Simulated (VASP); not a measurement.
# GaS: structure and properties in VASP, part 2 of 2

How well does PBEsol + D3(BJ) reproduce what experiment finds for GaS? The cell is relaxed first, and properties follow on it. The start is a cell from a database of measured crystal structures.

VASP 6.6.1, plane waves and PAW; the level of theory is named at each step.

So far, least gap on mesh and path (eV): step 5 (band structure (PBEsol + D3(BJ))) 1.28. The relaxed cell has a = 3.532, c = 14.994 Å (conventional setting).

## 8. Optical spectrum (PBEsol + D3(BJ))

LOPTICS sums transitions from filled to empty bands. The mesh is finer than in the run before. NBANDS is raised for it.

INCAR reads:

```
SYSTEM = GaS
PREC = Accurate
ENCUT = 400
EDIFF = 1E-06
NELM = 100
ISMEAR = 0
SIGMA = 0.05
LREAL = .FALSE.
ALGO = Normal
GGA = PS
IVDW = 12
NBANDS = 102
LORBIT = 11
LWAVE = .FALSE.
LCHARG = .FALSE.
KPAR = 4
LOPTICS = .TRUE.
NEDOS = 1500
CSHIFT = 0.1
```

POSCAR reads:

```
GaS
1.0
    3.5318761398      0.0000000000      0.0000000000
   -1.7659380699      3.0586944601      0.0000000000
    0.0000000000      0.0000000000     14.9942721555
Ga S
4 4
Direct
    0.3333333333      0.6666666667      0.1694662633
    0.6666666667      0.3333333333      0.6694662633
    0.3333333333      0.6666666667      0.3305337367
    0.6666666667      0.3333333333      0.8305337367
    0.3333333333      0.6666666667      0.5967427434
    0.6666666667      0.3333333333      0.0967427434
    0.3333333333      0.6666666667      0.9032572566
    0.6666666667      0.3333333333      0.4032572566
```

KPOINTS reads:

```
Automatic mesh
0
Gamma
9 9 2
0 0 0
```

PAW data sets: Ga_d and S (PBE family, release 64).

The run is started by

```sh
$ mpirun -np 4 vasp_std
```

Elapsed: 41 s, on 4 MPI ranks of Intel Xeon 6975P-C (Granite Rapids), shared host; peak memory 2.1 GiB.

These are independent-particle spectra without excitons or local fields, and fine structure depends on the mesh and on CSHIFT.

Numbers from this step:

* bands: 102
* irreducible k-points: 24
* Fermi energy: 4.797 eV
* pressure: -0.08431 GPa

The imaginary dielectric function has structure finer than the step of the table below, so its rows give means over 0.5 eV, whole bins alone (the curve runs from 0 to 25.0 eV). Peaks (eV: height): xx 5.10: 18.6, 6.63: 10.3; zz 2.55: 3.57, 3.81: 13.4, 4.17: 15.4, 5.73: 10.9, 6.69: 10.4.

Imaginary dielectric function against photon energy; means over each step:

```csv
photon energy (eV),xx,zz
0.5,0.0270,0.0396
1.0,0.0585,0.101
1.5,0.102,0.547
2.0,0.175,0.740
2.5,0.411,2.10
3.0,1.69,1.88
3.5,4.55,8.21
4.0,7.98,12.6
4.5,11.7,11.3
5.0,17.6,8.77
5.5,14.8,8.68
6.0,11.7,8.80
6.5,9.09,7.94
7.0,9.36,8.08
7.5,7.40,7.05
8.0,6.00,5.41
8.5,3.62,3.03
9.0,2.71,2.75
9.5,2.57,2.67
10.0,2.10,2.84
10.5,2.02,2.76
11.0,1.82,2.68
11.5,1.32,2.06
12.0,1.21,1.85
12.5,0.948,1.18
13.0,0.774,1.27
13.5,0.702,1.05
14.0,0.589,0.888
14.5,0.508,0.821
15.0,0.420,0.591
15.5,0.466,0.556
16.0,0.419,0.486
16.5,0.405,0.439
17.0,0.348,0.527
17.5,0.341,0.388
18.0,0.317,0.395
18.5,0.290,0.349
19.0,0.298,0.414
19.5,0.332,0.433
20.0,0.374,0.363
20.5,0.254,0.257
21.0,0.220,0.193
21.5,0.207,0.215
22.0,0.212,0.208
22.5,0.207,0.187
23.0,0.159,0.152
23.5,0.145,0.159
24.0,0.141,0.157
24.5,0.137,0.145
```

The real dielectric function by photon energy:

```csv
photon energy (eV),xx,zz
0,7.99,8.03
1,8.26,8.45
2,9.31,9.17
3,12.5,12.3
4,12.5,9.99
5,7.70,0.135
6,-3.41,0.264
7,-1.95,-0.231
8,-3.61,-3.08
9,-2.95,-1.37
10,-2.21,-0.845
11,-1.79,-1.76
12,-1.55,-1.46
13,-0.986,-0.962
14,-0.782,-0.884
15,-0.396,-0.513
16,-0.246,-0.294
17,-0.115,-0.108
18,0.0422,0.0360
19,0.208,0.162
20,0.194,0.0766
21,0.239,0.218
22,0.306,0.270
23,0.342,0.368
24,0.428,0.421
```

The mean of ε2 over directions passes 5 % of its top at 2.48 eV, against a least direct gap of 1.75 eV on this mesh, so the first direct transitions are weak, forbidden or few. The indirect gap (1.28 eV in the band run) doesn't show, since phonons are left out.

## 9. Band structure (PBEsol + D3(BJ) + SOC)

This step: PBEsol with D3(BJ), spin-orbit coupling; plane waves and PAW (Ga_d, S) (VASP 6.6.1).

The mesh alone shows little of the dispersion and can miss band extrema, so KPOINTS_OPT adds a path through the symmetry points after the self-consistent cycle. Spin-orbit coupling needs spinors and the noncollinear program, where each band holds one electron.

INCAR reads:

```
SYSTEM = GaS
PREC = Accurate
ENCUT = 400
EDIFF = 1E-06
NELM = 100
ISMEAR = 0
SIGMA = 0.05
LREAL = .FALSE.
ALGO = Normal
GGA = PS
IVDW = 12
LNONCOLLINEAR = .TRUE.
MAGMOM = 0 0 0 0 0 0 0 0 0 0 0 0 0 0 0 0 0 0 0 0 0 0 0 0
NBANDS = 94
GGA_COMPAT = .FALSE.
LASPH = .TRUE.
LSORBIT = .TRUE.
LORBIT = 11
LWAVE = .FALSE.
LCHARG = .FALSE.
KPAR = 2
NCORE = 2
```

POSCAR is that of step 8.

KPOINTS reads:

```
Automatic mesh
0
Gamma
5 5 1
0 0 0
```

KPOINTS_OPT reads:

```
Line mode
12
Line-mode
Reciprocal
  0.00000000   0.00000000   0.00000000 GAMMA
  0.50000000   0.00000000   0.00000000 M

  0.50000000   0.00000000   0.00000000 M
  0.33333333   0.33333333   0.00000000 K

  0.33333333   0.33333333   0.00000000 K
  0.00000000   0.00000000   0.00000000 GAMMA

  0.00000000   0.00000000   0.00000000 GAMMA
  0.00000000   0.00000000   0.50000000 A

  0.00000000   0.00000000   0.50000000 A
  0.50000000   0.00000000   0.50000000 L

  0.50000000   0.00000000   0.50000000 L
  0.33333333   0.33333333   0.50000000 H

  0.33333333   0.33333333   0.50000000 H
  0.00000000   0.00000000   0.50000000 A

  0.50000000   0.00000000   0.50000000 L
  0.50000000   0.00000000   0.00000000 M

  0.33333333   0.33333333   0.00000000 K
  0.33333333   0.33333333   0.50000000 H
```

The run is started by

```sh
$ mpirun -np 4 vasp_ncl
```

It took 5.1 min on 4 MPI ranks; peak memory 1.4 GiB.

LASPH is switched on together with spin-orbit coupling, so the change from the scalar run holds both.

This step gave:

* SCF cycles: 15
* bands: 94
* irreducible k-points: 5
* free energy (TOTEN): -38.11 eV
* Fermi energy: 4.810 eV
* pressure: 0.04405 GPa
* least gap on mesh and path: 1.283 eV
* least direct gap on mesh and path: 1.755 eV
* conduction bottom at k: 0.5, 0, 0

On-site spin-orbit energy by atom:

```csv
atom,on-site spin-orbit energy (eV)
Ga1,-0.0114
Ga2,-0.0114
Ga3,-0.0114
Ga4,-0.0114
S5,-0.0019
S6,-0.0019
S7,-0.0019
S8,-0.0019
```

The electronic bands at the labelled points (eV, zero at the valence-band top; v1 is the highest filled band, c1 the lowest empty one):

```csv
point,v4,v3,v2,v1,c1,c2,c3,c4
Γ,-1.43,-1.43,0.00,0.00,1.76,1.76,2.50,2.50
0.45 of the way,-1.25,-1.25,-0.59,-0.59,2.33,2.33,2.81,2.81
M,-2.54,-2.54,-1.83,-1.83,1.28,1.28,1.51,1.51
0.45 of the way,-2.42,-2.42,-1.81,-1.81,1.95,1.95,2.04,2.04
K,-2.18,-2.18,-2.16,-2.16,1.33,1.33,2.05,2.05
0.45 of the way,-1.16,-1.16,-1.14,-1.14,2.64,2.64,2.97,2.97
Γ,-1.43,-1.43,0.00,0.00,1.76,1.76,2.50,2.50
0.55 of the way,-1.41,-1.41,-0.32,-0.32,1.97,1.97,2.44,2.44
A,-0.85,-0.85,-0.85,-0.85,2.25,2.25,2.25,2.25
0.55 of the way,-0.99,-0.99,-0.99,-0.99,2.16,2.16,2.16,2.16
L,-2.18,-2.18,-2.18,-2.18,1.55,1.55,1.55,1.55
0.55 of the way,-2.06,-2.06,-2.04,-2.04,1.98,1.98,1.99,1.99
H,-1.99,-1.99,-1.97,-1.97,1.62,1.62,1.64,1.64
0.55 of the way,-0.89,-0.89,-0.89,-0.89,2.97,2.97,2.98,2.98
A,-0.85,-0.85,-0.85,-0.85,2.25,2.25,2.25,2.25
jump to L,-2.18,-2.18,-2.18,-2.18,1.55,1.55,1.55,1.55
0.45 of the way,-2.44,-2.44,-1.94,-1.94,1.36,1.36,1.69,1.69
M,-2.54,-2.54,-1.83,-1.83,1.28,1.28,1.51,1.51
jump to K,-2.18,-2.18,-2.16,-2.16,1.33,1.33,2.05,2.05
0.45 of the way,-2.08,-2.08,-2.06,-2.06,1.40,1.40,1.93,1.93
H,-1.99,-1.99,-1.97,-1.97,1.62,1.62,1.64,1.64
```

Of the projections kept (Ga, S), the largest for each band there; the rest of the weight can lie on other orbitals:

```csv
point,v4,v3,v2,v1,c1,c2,c3,c4
Γ,S 0.83,S 0.83,S 0.73,S 0.73,Ga 0.53,Ga 0.53,S 0.52,S 0.52
M,S 0.82,S 0.82,Ga 0.55,Ga 0.55,Ga 0.56,Ga 0.56,Ga 0.75,Ga 0.75
K,Ga 0.65,Ga 0.65,Ga 0.65,Ga 0.65,Ga 0.65,Ga 0.65,Ga 0.52,Ga 0.52
Γ,S 0.83,S 0.83,S 0.73,S 0.73,Ga 0.53,Ga 0.53,S 0.52,S 0.52
A,S 0.67,S 0.67,S 0.67,S 0.67,S 0.52,S 0.52,S 0.52,S 0.52
L,Ga 0.56,Ga 0.56,Ga 0.56,Ga 0.56,Ga 0.59,Ga 0.59,Ga 0.59,Ga 0.59
```

The gap moves by -0.00 eV against PBEsol with D3(BJ), which ran on another mesh.

## 10. Starting orbitals for the hybrid

This step: PBEsol; plane waves and PAW (Ga_d, S) (VASP 6.6.1).

A hybrid converges badly from random orbitals, so a cheap semilocal run writes a WAVECAR on the same mesh first.

INCAR reads:

```
SYSTEM = GaS
PREC = Accurate
ENCUT = 400
EDIFF = 1E-05
NELM = 100
ISMEAR = 0
SIGMA = 0.05
LREAL = .FALSE.
ALGO = Normal
GGA = PS
NBANDS = 47
LORBIT = 11
LWAVE = .TRUE.
LCHARG = .FALSE.
KPAR = 2
NCORE = 2
```

POSCAR is that of step 9.

KPOINTS is that of step 9.

The run is started by

```sh
$ mpirun -np 4 vasp_std
```

Elapsed: 8.8 s, on 4 MPI ranks; peak memory 0.64 GiB.

At this level the cell is under a pressure of 2.1 GPa, so at these settings it is away from equilibrium.

This step gave:

```
SCF cycles                     : 14
bands                          : 47
free energy (TOTEN)            : -36.02 eV
Fermi energy                   : 4.862 eV
pressure                       : 2.117 GPa
conduction bottom at k         : 0.4, 0, 0
gap on the k-mesh              : 1.332 eV
least direct gap on the k-mesh : 1.75 eV
```

## 11. Band structure (HSE06)

This step: HSE06; plane waves and PAW (Ga_d, S) (VASP 6.6.1).

HSE06 mixes in a quarter of exact exchange at short range, at far higher cost; in semiconductors this cures much of the gap error, while metals seldom gain.

INCAR reads:

```
SYSTEM = GaS
PREC = Accurate
ENCUT = 400
EDIFF = 1E-06
NELM = 100
ISMEAR = 0
SIGMA = 0.05
LREAL = .FALSE.
ALGO = Normal
LHFCALC = .TRUE.
AEXX = 0.25
GGA = PE
HFSCREEN = 0.2
LASPH = .TRUE.
NBANDS = 47
PRECFOCK = Fast
LORBIT = 11
LWAVE = .FALSE.
LCHARG = .FALSE.
KPAR = 2
```

POSCAR is that of step 10.

KPOINTS is that of step 10.

KPOINTS_OPT, as its differences from that of step 9:

```diff
@@ -1,3 +1,3 @@
 Line mode
-12
+6
 Line-mode
```

The WAVECAR or CHGCAR of an earlier step is read.

The run is started by

```sh
$ mpirun -np 4 vasp_std
```

Run time: 37 min. Hardware: 4 MPI ranks; peak memory 1.3 GiB; 2.5 h of CPU time.

The k-mesh is coarse for exact exchange; levels may shift by about 0.1 eV on a finer one.

This step gave:

| Property | Result |
| --- | --- |
| SCF cycles | 11 |
| bands | 48 |
| free energy (TOTEN) | -39.98 eV |
| Fermi energy | 4.448 eV |
| least gap on mesh and path | 2.111 eV |
| least direct gap on mesh and path | 2.918 eV |
| conduction bottom at k | 0.5, 0, 0 |

The electronic bands at the labelled points (eV, zero at the valence-band top; v1 is the highest filled band, c1 the lowest empty one):

```csv
point,v4,v3,v2,v1,c1,c2,c3,c4
Γ,-1.70,-1.59,-1.59,0.00,2.92,3.65,3.92,4.25
0.40 of the way,-2.28,-2.11,-1.33,-0.45,3.60,4.05,4.13,4.22
M,-2.91,-2.78,-2.67,-1.90,2.11,2.58,2.78,3.50
0.40 of the way,-3.31,-2.66,-2.61,-1.88,2.67,2.92,3.26,4.22
K,-2.85,-2.85,-2.25,-2.25,2.13,2.85,4.42,4.42
0.40 of the way,-3.51,-2.54,-1.45,-1.25,3.38,3.74,4.16,4.55
Γ,-1.70,-1.59,-1.59,0.00,2.92,3.65,3.92,4.25
0.60 of the way,-1.60,-1.60,-1.36,-0.35,3.14,3.56,3.97,4.16
A,-1.63,-1.63,-0.84,-0.84,3.38,3.38,4.05,4.05
0.40 of the way,-2.17,-2.17,-0.78,-0.78,3.75,3.75,4.21,4.21
L,-2.99,-2.99,-2.26,-2.26,2.41,2.41,3.04,3.04
0.40 of the way,-2.92,-2.92,-2.18,-2.18,2.79,2.79,3.66,3.66
H,-3.12,-3.12,-2.10,-2.10,2.44,2.44,4.13,4.13
0.60 of the way,-2.57,-2.57,-0.83,-0.83,4.08,4.08,4.54,4.54
A,-1.63,-1.63,-0.84,-0.84,3.38,3.38,4.05,4.05
jump to L,-2.99,-2.99,-2.26,-2.26,2.41,2.41,3.04,3.04
0.40 of the way,-2.94,-2.89,-2.49,-2.04,2.22,2.62,2.78,3.30
M,-2.91,-2.78,-2.67,-1.90,2.11,2.58,2.78,3.50
jump to K,-2.85,-2.85,-2.25,-2.25,2.13,2.85,4.42,4.42
0.40 of the way,-2.95,-2.95,-2.19,-2.19,2.19,2.76,4.30,4.30
H,-3.12,-3.12,-2.10,-2.10,2.44,2.44,4.13,4.13
```

Of the projections kept (Ga, S), the largest for each band there; the rest of the weight can lie on other orbitals:

```csv
point,v4,v3,v2,v1,c1,c2,c3,c4
Γ,S 0.81,S 0.82,S 0.82,S 0.71,Ga 0.54,Ga 0.51,Ga 0.68,Ga 0.69
M,S 0.75,S 0.83,Ga 0.61,Ga 0.56,Ga 0.57,Ga 0.76,Ga 0.57,Ga 0.70
K,S 0.84,S 0.84,Ga 0.67,Ga 0.67,Ga 0.65,Ga 0.54,Ga 0.70,Ga 0.70
Γ,S 0.81,S 0.82,S 0.82,S 0.71,Ga 0.54,Ga 0.51,Ga 0.68,Ga 0.69
A,S 0.82,S 0.82,S 0.67,S 0.67,Ga 0.50,Ga 0.50,Ga 0.69,Ga 0.69
L,S 0.74,S 0.74,Ga 0.58,Ga 0.58,Ga 0.58,Ga 0.58,Ga 0.72,Ga 0.72
```

Force by atom:

```csv
atom,x (eV/Å),y (eV/Å),z (eV/Å),size
Ga1,0.000,0.000,-0.217,0.217
Ga2,0.000,0.000,-0.217,0.217
Ga3,0.000,0.000,0.217,0.217
Ga4,0.000,0.000,0.217,0.217
S5,0.000,0.000,0.180,0.180
S6,0.000,0.000,0.180,0.180
S7,0.000,0.000,-0.180,0.180
S8,0.000,0.000,-0.180,0.180
```

The gap moves by +0.83 eV against PBEsol with D3(BJ), which ran on another mesh.

## 12. Band structure (TB-mBJ)

This step: TB-mBJ; plane waves and PAW (Ga_d, S) (VASP 6.6.1).

The mesh alone shows little of the dispersion and can miss band extrema, so KPOINTS_OPT adds a path through the symmetry points after the self-consistent cycle. TB-mBJ is a local potential fitted to gaps: it costs far less than a hybrid but gives no energy.

INCAR reads:

```
SYSTEM = GaS
PREC = Accurate
ENCUT = 400
EDIFF = 1E-06
NELM = 150
ISMEAR = 0
SIGMA = 0.05
LREAL = .FALSE.
ALGO = Normal
METAGGA = MBJ
LASPH = .TRUE.
NBANDS = 59
LORBIT = 11
LWAVE = .FALSE.
LCHARG = .FALSE.
KPAR = 4
```

POSCAR is that of step 11.

KPOINTS reads:

```
Automatic mesh
0
Gamma
6 6 2
0 0 0
```

KPOINTS_OPT, as its differences from that of step 11:

```diff
@@ -1,3 +1,3 @@
 Line mode
-6
+12
 Line-mode
```

The run is started by

```sh
$ mpirun -np 4 vasp_std
```

Run time: 2.1 min. Hardware: 4 MPI ranks; peak memory 1.3 GiB.

This functional is a potential without an energy, so its energies, forces and stress mean nothing and are not read.

This step gave:

```
SCF cycles                        : 49
bands                             : 59
irreducible k-points              : 14
Fermi energy                      : 4.968 eV
least gap on mesh and path        : 2.011 eV
least direct gap on mesh and path : 2.937 eV
```

The electronic bands at the labelled points (eV, zero at the valence-band top; v1 is the highest filled band, c1 the lowest empty one):

```csv
point,v4,v3,v2,v1,c1,c2,c3,c4
Γ,-1.60,-1.60,-1.54,0.00,2.94,3.50,3.92,4.24
0.45 of the way,-2.29,-2.13,-1.13,-0.52,3.22,3.62,3.89,4.01
M,-2.72,-2.41,-2.26,-1.65,2.01,2.61,2.69,3.40
0.45 of the way,-2.87,-2.33,-2.24,-1.65,2.54,2.66,3.38,4.09
K,-2.50,-2.50,-1.98,-1.98,2.13,2.67,4.22,4.22
0.45 of the way,-2.96,-2.25,-1.07,-1.02,3.29,3.56,4.06,4.41
Γ,-1.60,-1.60,-1.54,0.00,2.94,3.50,3.92,4.24
0.55 of the way,-1.61,-1.61,-1.20,-0.24,3.08,3.44,3.96,4.17
A,-1.63,-1.63,-0.69,-0.69,3.29,3.29,4.05,4.05
0.55 of the way,-2.35,-2.35,-0.90,-0.90,3.02,3.02,3.77,3.77
L,-2.65,-2.65,-1.94,-1.94,2.29,2.29,3.04,3.04
0.55 of the way,-2.54,-2.54,-1.88,-1.88,2.60,2.60,3.77,3.77
H,-2.71,-2.71,-1.86,-1.86,2.37,2.37,3.95,3.95
0.55 of the way,-2.63,-2.63,-0.82,-0.82,3.67,3.67,4.27,4.27
A,-1.63,-1.63,-0.69,-0.69,3.29,3.29,4.05,4.05
jump to L,-2.65,-2.65,-1.94,-1.94,2.29,2.29,3.04,3.04
0.45 of the way,-2.74,-2.49,-2.15,-1.75,2.10,2.49,2.81,3.27
M,-2.72,-2.41,-2.26,-1.65,2.01,2.61,2.69,3.40
jump to K,-2.50,-2.50,-1.98,-1.98,2.13,2.67,4.22,4.22
0.45 of the way,-2.59,-2.59,-1.92,-1.92,2.18,2.59,4.07,4.07
H,-2.71,-2.71,-1.86,-1.86,2.37,2.37,3.95,3.95
```

Of the projections kept (Ga, S), the largest for each band there; the rest of the weight can lie on other orbitals:

```csv
point,v4,v3,v2,v1,c1,c2,c3,c4
Γ,S 0.84,S 0.84,S 0.64,S 0.74,Ga 0.54,Ga 0.51,Ga 0.67,Ga 0.68
M,S 0.79,S 0.87,Ga 0.57,Ga 0.52,Ga 0.56,Ga 0.53,Ga 0.75,Ga 0.69
K,S 0.88,S 0.88,Ga 0.64,Ga 0.64,Ga 0.62,Ga 0.53,Ga 0.68,Ga 0.68
Γ,S 0.84,S 0.84,S 0.64,S 0.74,Ga 0.54,Ga 0.51,Ga 0.67,Ga 0.68
A,S 0.84,S 0.84,S 0.70,S 0.70,Ga 0.51,Ga 0.51,Ga 0.68,Ga 0.68
L,S 0.85,S 0.85,Ga 0.54,Ga 0.54,Ga 0.55,Ga 0.55,Ga 0.71,Ga 0.71
```

The gap moves by +0.73 eV against PBEsol with D3(BJ).

## 13. Results

```yaml
relaxed_volume: 20.25 Å³/atom
relaxed_conventional_cell_a_b_c: 3.532, 3.532, 14.994 Å; angles 90.0, 90.0, 120.0°
space_group_after_relaxing_within_0p02_a: P6_3/mmc (No. 194)
band_gap: 1.28 eV, indirect (least direct gap of that run 1.75 eV)
gap_among_the_points_of_the_dos_mesh_alone_an_upper_bound: 1.29 eV
highest_zone_centre_mode: 369 cm⁻¹
strongest_peak_of_eps_2_mean_over_directions: 4.94 eV
eps_1_at_zero_frequency_no_local_fields_mean: 8.00
band_gap_pbesol_d3_bj_soc: 1.28 eV, indirect (least direct gap of that run 1.76 eV)
band_gap_hse06: 2.11 eV, indirect (least direct gap of that run 2.92 eV)
band_gap_tb_mbj: 2.01 eV, indirect (least direct gap of that run 2.94 eV)
```

**Reading.** With PBEsol + D3(BJ), GaS relaxes to 20.25 Å³/atom in space group P6_3/mmc (held by the symmetry of the run) and has an indirect gap of 1.28 eV (2.11 eV with HSE06). Against the listed cell the volume lies -6.1 % (a -1.5 %, c -3.3 %). Vibrations at Γ (PBEsol + D3(BJ)): The highest mode in this list at Γ, 368.6 cm⁻¹, has its largest share on Ga (52 % of the kinetic energy). Band structure (PBEsol + D3(BJ) + SOC): The path shows an indirect gap of 1.28 eV (valence top at Γ, conduction bottom at M). The least direct gap is 1.76 eV. Band structure (HSE06): The path shows an indirect gap of 2.11 eV (valence top at Γ, conduction bottom at M). The least direct gap is 2.92 eV. Band structure (TB-mBJ): The path shows an indirect gap of 2.01 eV (valence top at Γ, conduction bottom at M). The least direct gap is 2.94 eV. The other levels ran on the cell relaxed with PBEsol + D3(BJ), and without spin-orbit coupling unless named. The gaps belong to a cell whose volume lies -6.1 % from the listed one, and gaps move with volume, which bears on their distance from experiment. LASPH was switched on together with spin-orbit coupling, so shifts put down to the coupling hold both changes. Semilocal functionals usually underestimate gaps. Modes at Γ alone can't show that the crystal is stable at other wave vectors, and the LO-TO splitting is not included. No search among competing phases was made, and a listed structure need not be the one stable at ambient conditions. All values are for a static lattice at zero temperature.

Computed beside measured:

| quantity | measured | PBEsol with D3(BJ) | PBEsol with D3(BJ), spin-orbit coupling | HSE06 | TB-mBJ |
| --- | --- | --- | --- | --- | --- |
| band gap (least gap) (eV) | 2.58 | 1.28 (-1.30 eV) | 1.28 (-1.30 eV) | 2.11 (-0.47 eV) | 2.01 (-0.57 eV) |

Cost of the run behind each value, in core time: PBEsol with D3(BJ) 4.1 min, PBEsol with D3(BJ), spin-orbit coupling 21 min, HSE06 2.5 h, TB-mBJ 8.3 min.

Measured values from pmc:11054839 (2024).

**Verdict.** For the band gap, of the levels listed nearest comes HSE06 (-0.47 eV, a clear miss) and farthest PBEsol with D3(BJ), spin-orbit coupling (-1.30 eV, a clear miss). An optical gap can lie under the band gap by the exciton's binding. Zero-point and thermal motion shift the measured gap.

[Lines on the potential files, build, host, timing and source positions are cut from VASP's logs without a mark.]

[Logs are printed without paths, hosts, clocks, repeated set-up lines and the standing remarks that a program may print on its own settings, such as how far it seeks lower states.]

[Hosts, paths, dates, database ids (printed as entryN), source tags and the programs' standing remarks are cut or masked in the printed files.]

[A measured line is paired with the nearest computed mode of its activity, which favours agreement.]

[In band tables of VASP the shares of atoms and orbitals are scaled to a sum of 1 inside the atoms' spheres.]
